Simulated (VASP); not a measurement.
# SrMg in VASP: further runs, part 2 of 2

VASP 6.6.1.

### Step 3. Single point, PBEsol+D4

File INCAR:

```
SYSTEM = SrMg
ALGO     = Normal         ! electronic algorithm
EDIFF    = 1E-6           ! SCF threshold, eV
ENCUT    = 520            ! plane-wave cutoff, eV
GGA      = PS             ! functional
ISIF     = 2              ! what is computed and relaxed
ISMEAR   = -1             ! smearing method
IVDW     = 13             ! dispersion correction
LASPH    = .TRUE.         ! aspherical terms in the spheres
LCHARG   = .FALSE.        ! write CHGCAR
LREAL    = .FALSE.        ! projectors in reciprocal space
LWAVE    = .FALSE.        ! write WAVECAR
NBANDS   = 13             ! bands
NELM     = 100            ! most SCF steps
PREC     = Accurate       ! precision mode
SIGMA    = 0.3            ! smearing width, eV
```

File KPOINTS:

```
k-points
0
G
  3 3 3
  0 0 0
```

File POSCAR:

```
SrMg
1.0
    0.0000000000      3.4995140000      3.4995140000
    3.4995140000      0.0000000000      3.4995140000
    3.4995140000      3.4995140000      0.0000000000
Sr Mg
1 1
Direct
    0.4971424604      0.4971424604      0.5028575396
    0.0000000000      0.0000000000      0.0000000000
```

Potentials or basis: VASP PAW PBE potentials, release 64 (Sr_sv, Mg).

Command:

```console
$ cat potpaw_PBE.64/Sr_sv/POTCAR potpaw_PBE.64/Mg/POTCAR > POTCAR
$ mpirun -np 1 vasp_std > vasp.out
```

OUTCAR:

```text
SYSTEM = SrMg
   EDIFF = 1E-6
   ENCUT = 520
   GGA = PS
   ISIF = 2
   ISMEAR = -1
   IVDW = 13
   LASPH = .TRUE.
   LREAL = .FALSE.
   NELM = 100
   PREC = Accurate

 ion  position               nearest neighbor table
   1  0.497  0.497  0.503-   2 3.48   2 3.50   2 3.50   2 3.50   2 3.50   2 3.52
   2  0.000  0.000  0.000-   1 3.48   1 3.50   1 3.50   1 3.50   1 3.50   1 3.52

  LATTYP: Found a face centered cubic cell.
 ALAT       =     6.9990280000

  Lattice vectors:

 A1 = (   0.0000000000,   3.4995140000,   3.4995140000)
[... 262 lines left out ...]

  DFT-D4 for vdW energy calculation

  Edisp (eV):   -0.15029

  FORCE on cell =-STRESS in cart. coord.  units (eV):
  Direction    XX          YY          ZZ          XY          YZ          ZX
  --------------------------------------------------------------------------------------
  -------------------------------------------------------------------------------------
  Total      -0.35944    -0.35944    -0.35608     0.00000     0.00000     0.00000
  in kB      -6.71868    -6.71868    -6.65584     0.00000     0.00000     0.00000
  external pressure =       -6.70 kB  Pullay stress =        0.00 kB

 VOLUME and BASIS-vectors are now :
 -----------------------------------------------------------------------------
  energy-cutoff  :      520.00
  volume of cell :       85.71
      direct lattice vectors                 reciprocal lattice vectors
     0.000000000  3.499514000  3.499514000    -0.142876982  0.142876982  0.142876982
     3.499514000  0.000000000  3.499514000     0.142876982 -0.142876982  0.142876982
     3.499514000  3.499514000  0.000000000     0.142876982  0.142876982 -0.142876982

 POSITION                                       TOTAL-FORCE (eV/Angst)
 -----------------------------------------------------------------------------------
      3.49951      3.49951      3.47951         0.000000      0.000000      0.037152
      0.00000      0.00000      0.00000         0.000000      0.000000     -0.037152
 -----------------------------------------------------------------------------------
    total drift:                               -0.000000     -0.000000     -0.000031

  FREE ENERGIE OF THE ION-ELECTRON SYSTEM (eV)
  ---------------------------------------------------
  free  energy   TOTEN  =        -3.5535137697 eV

  energy  without entropy=       -3.0258542906  energy(sigma->0) =       -3.28968403
```

stdout:

```text
POSCAR found type information on POSCAR SrMg
 POSCAR found :  2 types and       2 ions
 scaLAPACK will be used
 -----------------------------------------------------------------------------
|                                                                             |
|                                                                             |
|     You enforced a specific xc type in the INCAR file but a different       |
|     I HOPE YOU KNOW WHAT YOU ARE DOING!                                     |
|                                                                             |
 -----------------------------------------------------------------------------

 LDA part: xc-table for (Slater+PW92), standard interpolation
 POSCAR, INCAR and KPOINTS ok, starting setup
 FFT: planning ... GRIDC
 FFT: planning ... GRID_SOFT
 FFT: planning ... GRID
 WAVECAR not read
 entering main loop
```

Run time: 7.4 s. Hardware: 1 thread of Intel Xeon Platinum 8559C (Emerald Rapids), shared host; peak memory 0.22 GiB.

What came out:

| Quantity | Value |
| --- | --- |
| Free energy | -3.5535 eV |
| Pressure | -0.7 GPa |
| Largest force | 0.037 eV/Å |
| Band gap on the k mesh | zero (bands 6 and 7 overlap by 2.27 eV) |
| Dispersion energy per atom | -0.075 eV |

Forces in eV/Å, atoms in the order of the input:
```
Sr   0.000  0.000  0.037
Mg   0.000  0.000 -0.037
```

Caveat: the k points lie up to 0.52 Å⁻¹ apart, too coarse for converged energies and pressures of a metal; so wide a smearing shifts energies and pressures; the PAW data sets were made with another functional, which shifts forces and pressure a little.

### Step 4. Single point, PBEsol+D4

File INCAR:

```
ALGO = Normal
EDIFF = 1E-7
ENCUT = 520
GGA = PS
ISIF = 2
ISMEAR = -1
IVDW = 13
LASPH = T
LCHARG = F
LREAL = F
LWAVE = F
NBANDS = 13
NELM = 80
PREC = Accurate
SIGMA = 0.3
```

File KPOINTS:

```
k-points
0
Gamma
  3 3 3
```

POSCAR, as its differences from that of step 3:

```diff
@@ -8,3 +8,3 @@
 Direct
-    0.4971424604      0.4971424604      0.5028575396
+    0.4985712302      0.4985712302      0.5014287698
     0.0000000000      0.0000000000      0.0000000000
```

Command:

```console
$ cat potpaw_PBE.64/Sr_sv/POTCAR potpaw_PBE.64/Mg/POTCAR > POTCAR
$ mpirun -np 1 vasp_std > vasp.out
```

It took 7.4 s on 1 thread of Intel Xeon Platinum 8559C (Emerald Rapids), shared host; peak memory 0.22 GiB.

The run converged. Its results:

```
Free energy                : -3.5538 eV
Pressure                   : -0.7 GPa
Largest force              : 0.019 eV/Å
Band gap on the k mesh     : zero (bands 6 and 7 overlap by 2.27 eV)
Dispersion energy per atom : -0.075 eV
```

Forces on the atoms (eV/Å):
```
Sr   0.000  0.000  0.019
Mg   0.000  0.000 -0.019
```

Levels at points of the mesh, in eV from the Fermi level:
```tsv
k point	band 2	band 3	band 4	band 5	band 6	band 7	band 8	band 9
(0.00, 0.00, 0.00)	-18.04	-18.04	-18.04	-4.24	2.13	2.13	2.13	2.82
```

Caveat: the k points lie up to 0.52 Å⁻¹ apart, too coarse for converged energies and pressures of a metal; so wide a smearing shifts energies and pressures; the PAW data sets were made with another functional, which shifts forces and pressure a little.

### Step 5. Single point, PBEsol+D4

File INCAR:

```
SYSTEM = SrMg
PREC = Accurate
ENCUT = 520
EDIFF = 1E-7
ISMEAR = -1
SIGMA = 0.3
LREAL = .False.
LASPH = .True.
NELM = 80
ALGO = Normal
ISIF = 2
LWAVE = .False.
LCHARG = .False.
GGA = PS
IVDW = 13
NBANDS = 13
```

File KPOINTS:

```
Automatic mesh
0
Gamma
  3 3 3
  0 0 0
```

POSCAR, as its differences from that of step 4:

```diff
@@ -8,3 +8,3 @@
 Direct
-    0.4985712302      0.4985712302      0.5014287698
+    0.5014287698      0.5014287698      0.4985712302
     0.0000000000      0.0000000000      0.0000000000
```

Command:

```console
$ cat potpaw_PBE.64/Sr_sv/POTCAR potpaw_PBE.64/Mg/POTCAR > POTCAR
$ mpirun -np 1 vasp_std > vasp.out
```

Run time: 8.2 s. Hardware: 1 thread of Intel Xeon Platinum 8559C (Emerald Rapids), shared host; peak memory 0.22 GiB.

Results (log left out):

```yaml
Free_energy: -3.5538 eV
Pressure: -0.7 GPa
Largest_force: 0.019 eV/Å
Band_gap_on_the_k_mesh: zero (bands 6 and 7 overlap by 2.27 eV)
Dispersion_energy_per_atom: -0.075 eV
```

Forces in eV/Å, atoms in the order of the input:
```
Sr   0.000  0.000 -0.019
Mg   0.000  0.000  0.019
```

Levels at points of the mesh, in eV from the Fermi level:
| k point | band 2 | band 3 | band 4 | band 5 | band 6 | band 7 | band 8 | band 9 |
| --- | --- | --- | --- | --- | --- | --- | --- | --- |
| (0.00, 0.00, 0.00) | -18.04 | -18.04 | -18.04 | -4.24 | 2.13 | 2.13 | 2.13 | 2.82 |

Caveat: the k points lie up to 0.52 Å⁻¹ apart, too coarse for converged energies and pressures of a metal; so wide a smearing shifts energies and pressures; the PAW data sets were made with another functional, which shifts forces and pressure a little.

### Step 6. Single point, PBEsol+D4

File INCAR:

```
PREC = Accurate ; ENCUT = 520
EDIFF = 1E-6 ; ISMEAR = -1
SIGMA = 0.3 ; LREAL = F
LASPH = T ; NELM = 60
ALGO = Normal ; ISIF = 2
LWAVE = F ; LCHARG = F
GGA = PS ; IVDW = 13
NBANDS = 13
```

File KPOINTS:

```
Automatic mesh
0
Gamma
  3 3 3
```

POSCAR, as its differences from that of step 5:

```diff
@@ -8,3 +8,3 @@
 Direct
-    0.5014287698      0.5014287698      0.4985712302
+    0.5028575396      0.5028575396      0.4971424604
     0.0000000000      0.0000000000      0.0000000000
```

Potentials or basis: VASP PAW PBE potentials, release 64 (Sr_sv, Mg).

Command:

```console
$ cat potpaw_PBE.64/Sr_sv/POTCAR potpaw_PBE.64/Mg/POTCAR > POTCAR
$ mpirun -np 1 vasp_std > vasp.out
```

It took 8.7 s on 1 thread of Intel Xeon Platinum 8559C (Emerald Rapids), shared host; peak memory 0.22 GiB.

Results (log left out):

- Free energy: -3.5535 eV
- Pressure: -0.7 GPa
- Largest force: 0.037 eV/Å
- Band gap on the k mesh: zero (bands 6 and 7 overlap by 2.27 eV)
- Dispersion energy per atom: -0.075 eV

Forces on the atoms (eV/Å):
```
Sr   0.000  0.000 -0.037
Mg   0.000  0.000  0.037
```

Levels at points of the mesh, in eV from the Fermi level:
| k point | band 3 | band 4 | band 5 | band 6 | band 7 | band 8 |
| --- | --- | --- | --- | --- | --- | --- |
| (0.00, 0.00, 0.00) | -18.04 | -18.04 | -4.24 | 2.13 | 2.13 | 2.13 |

Caveat: the k points lie up to 0.52 Å⁻¹ apart, too coarse for converged energies and pressures of a metal; so wide a smearing shifts energies and pressures; the PAW data sets were made with another functional, which shifts forces and pressure a little.
